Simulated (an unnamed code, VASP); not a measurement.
# LiC in two plane-wave programs, part 2 of 2

Aim: how closely do two programs agree when they are given the same cell, functional and k mesh? The cell is taken from a series of VASP runs on this material, whose earlier steps may have relaxed, scaled or displaced it; both programs get it as it stands.

VASP 6.6.1 and the unnamed code.

So far. Step 4 (Differences): The walks stopped with 0.03 GPa left in the unnamed code and -0.01 GPa in VASP; each walk ends within a tolerance, so the volume difference is uncertain by about these residues over the bulk modulus, most in soft cells.

## Step 5: VASP: relaxation of cell and atoms, PBEsol with D3(BJ)

Level of this step: PBEsol with D3(BJ); plane waves and PAW (C, Li_sv) (VASP).

The relaxed volume is the usual yardstick between codes: its relative difference is about their pressure difference at one cell divided by the bulk modulus. The cell compared in this pair holds 43.28 Å³, against 42.89 Å³ for the pair before.

Input file INCAR:

```
SYSTEM = LiC
PREC = Accurate
ENCUT = 650
EDIFF = 1E-06
NELM = 100
ISMEAR = 0
SIGMA = 0.03
LREAL = .FALSE.
ALGO = Normal
GGA = PS
IVDW = 12
NBANDS = 13
LORBIT = 11
LWAVE = .FALSE.
LCHARG = .FALSE.
KPAR = 4
IBRION = 2
NSW = 50
ISIF = 3
EDIFFG = -0.004
```

Input file POSCAR:

```
LiC
1.0
   -1.7474351383      2.3787355863      2.6030367441
    1.7474351383     -2.3787355863      2.6030367441
    1.7474351383      2.3787355863     -2.6030367441
C Li
2 2
Direct
    0.8678799305      0.0000000000      0.8678799305
    0.1321200695      0.0000000000      0.1321200695
    0.2611101578      0.7611101578      0.5000000000
    0.7388898422      0.2388898422      0.5000000000
```

Input file KPOINTS:

```
Automatic mesh
0
Gamma
8 8 8
0 0 0
```

Potentials, in the order of the species: C and Li_sv (PBE family, release 64).

The run is started by

```
$ mpirun -np 4 vasp_std
```

Numbers of over 12 decimals in the logs are rounded to 6 here.

The program printed:

```text
[banner, memory and clock lines left out]
running    4 mpi-ranks, on    1 nodes
[...]
|                                                                             |
|               ----> ADVICE to this user running VASP <----                  |
|                                                                             |
|     You enforced a specific xc type in the INCAR file but a different       |
|     [... a line on the potential file left out ...]
|     I HOPE YOU KNOW WHAT YOU ARE DOING!                                     |
|                                                                             |

 LDA part: xc-table for (Slater+PW92), standard interpolation
 POSCAR, INCAR and KPOINTS ok, starting setup
[...]
entering main loop
       N       E                     dE             d eps       ncg     rms          rms(c)
DAV:   1     0.462187852234E+02    0.46219E+02   -0.70698E+03  2470   0.124E+03
DAV:   2    -0.175275571664E+02   -0.63746E+02   -0.60134E+02  3077   0.241E+02
DAV:   3    -0.251228349793E+02   -0.75953E+01   -0.75531E+01  4747   0.552E+01
DAV:   4    -0.252727372765E+02   -0.14990E+00   -0.14984E+00  3194   0.105E+01
[...]
DAV:  11    -0.229365952231E+02   -0.16508E-04   -0.18753E-04  3365   0.102E-01    0.146E-02
DAV:  12    -0.229365963312E+02   -0.11081E-05   -0.11750E-05  3590   0.271E-02    0.418E-03
DAV:  13    -0.229365970103E+02   -0.67913E-06   -0.21093E-06  3095   0.108E-02
   1 F= -.23522151E+02 E0= -.23522151E+02  d E =-.235222E+02
[...]
reached required accuracy - stopping structural energy minimisation
```

Hardware: 4 MPI ranks of Intel Xeon 6975P-C (Granite Rapids), shared host.

From OUTCAR (step 5):

```text
 Edisp (eV)   -0.58555

  Total      -0.00489     0.00886    -0.00325    -0.00000     0.00000     0.00000
  in kB      -0.18091     0.32811    -0.12020    -0.00000     0.00000     0.00000
  external pressure =        0.01 kB  Pullay stress =        0.00 kB

 POSITION                                       TOTAL-FORCE (eV/Angst)
 -----------------------------------------------------------------------------------
      0.00000      4.12891      0.00000        -0.000000     -0.003559     -0.000000
      0.00000      0.62856      0.00000        -0.000000      0.003559      0.000000
      1.74744      0.00000      1.35936         0.000000     -0.000000      0.001374
      0.00000      2.37874      1.24368         0.000000     -0.000000     -0.001374
 -----------------------------------------------------------------------------------
    total drift:                               -0.000000     -0.000000      0.000000

  FREE ENERGIE OF THE ION-ELECTRON SYSTEM (eV)
  ---------------------------------------------------
  free  energy   TOTEN  =       -23.5221513956 eV

  energy  without entropy=      -23.5221513956  energy(sigma->0) =      -23.52215140

[... 2 parts as in an earlier step ...]

[... 2 further parts left out ...]
[key lines of the parts left out:]
E-fermi :   0.4759
```

The PAW data sets were made with PBE, which is usual practice but a small mismatch for other functionals.

## Step 6: unnamed code: relaxation of cell and atoms, PBEsol with D3(BJ)

The same cell, functional, mesh and smearing now go to the unnamed code, which takes its cutoff from its data sets.

The cell is taken from a series of VASP runs on this material, whose earlier steps may have relaxed, scaled or displaced it; both programs get it as it stands.

Input file input.yaml:

```yaml
crystal:
  lattice:
    - [-1.7474351383, 2.3787355863, 2.6030367441]
    - [1.7474351383, -2.3787355863, 2.6030367441]
    - [1.7474351383, 2.3787355863, -2.6030367441]
  atoms:
    - { symbol: C, position: [0.8678799305, 0.0, 0.8678799305] }
    - { symbol: C, position: [0.1321200695, 0.0, 0.1321200695] }
    - { symbol: Li, position: [0.2611101578, 0.7611101578, 0.5] }
    - { symbol: Li, position: [0.7388898422, 0.2388898422, 0.5] }
hamiltonian:
  xc: pbesol
  pseudopotentials: { kind: paw }
  dispersion: d3bj
kpoints:
  mp_grid: { grid: [8, 8, 8] }
scf:
  occupations: { method: gaussian, width: 0.03 }
relax:
  f_tol: 0.01
  max_steps: 60
  cell: { stress_tol: 0.05 }
output:
  forces: true
  stress: true
  write_density: true
  write_potential: true
  elf: true
  volumetric_format: npy
```

The run is started by

```
$ dft run input.yaml --threads 4 --pin off --max-ram 9216MiB --backend cpu --events-out ev --progress --plain --runs-dir out
```

The program printed:

```text
[...]
Crystal: 4 atoms, lattice volume = 43.280 Å³
Basis set: ecut = 420 eV, 847 PW (Γ), exchange–correlation on 54×54×54 points (8 copies of the dense FFT grid, shifted against one another)
Bands: 11, of which v1, the nominal top of the filled ones, is band 7 counted from 1 (6 counted from 0)
Symmetry: 8 space group operations
[...]
k-points: 95 of 512
[...]
--- Relaxed structure (3 steps of the walk, 3 accepted, 1 SCFs on fresh bases) ---
[...]
cell:  # Å, volume = 43.3988 Å³
    - [-1.750232, 2.379537, 2.605129]
    - [1.750232, -2.379537, 2.605129]
    - [1.750232, 2.379537, -2.605129]
  atoms:
    - { symbol: C, position: [0.868139, 0, 0.868139] }
    - { symbol: C, position: [0.131861, 0, 0.131861] }
    - { symbol: Li, position: [0.261269, 0.761269, 0.500000] }
    - { symbol: Li, position: [0.738731, 0.238731, 0.5] }
[key lines of the parts left out:]
SCF converged after 8 iterations
Free energy (F): -899.687890 eV
Fermi energy:    3.024691 eV
P = ⅓ Tr σ = 0.0237 GPa (0.237 kbar)
```

It took 2.6 s on 4 threads of Intel Xeon Platinum 8375C at 2.90GHz (Ice Lake), shared host; peak memory 0.44 GiB; 8.7 s of CPU time.

## Step 7: Side by side

What differs besides the data sets and the points named for the pairs above, as far as they apply: the unnamed code makes its cores anew for this functional, VASP keeps those of its PBE data sets; VASP leaves aspherical gradient terms in its spheres out (LASPH is not set), the unnamed code keeps them. Total energies have different zeros and are not compared.

Compared:

```
                                         quantity  unnamed  VASP  difference
                                      volume (Å³)   43.40  43.28     +0.27 %
edge a after relaxation, in the typed setting (Å)   3.939  3.935     +0.08 %
```

The walks stopped with 0.02 GPa left in the unnamed code and 0.00 GPa in VASP; each walk ends within a tolerance, so the volume difference is uncertain by about these residues over the bulk modulus, most in soft cells.

## Step 8: Outcome

* difference in volume (relaxation of cell and atoms, LDA): 0.45 %
* difference in volume (relaxation of cell and atoms, PBEsol with D3(BJ)): 0.27 %

In words: The difference in volume is 0.45 % (relaxation of cell and atoms, LDA), within the 1.2 % picked in this series as the mark of a large difference, as far as the stopping tolerances let one tell. Such differences can come from data sets, numerical settings and the points named under the comparisons, not from the functional's error against experiment.

[Lines on the potential files, build, host, timing and source positions are cut from VASP's logs without a mark.]

[Logs are printed without paths, hosts, clocks, repeated set-up lines and the standing remarks that a program may print on its own settings, such as how far it seeks lower states.]

[Hosts, paths, dates, database ids (printed as entryN), source tags and the programs' standing remarks are cut or masked in the printed files.]
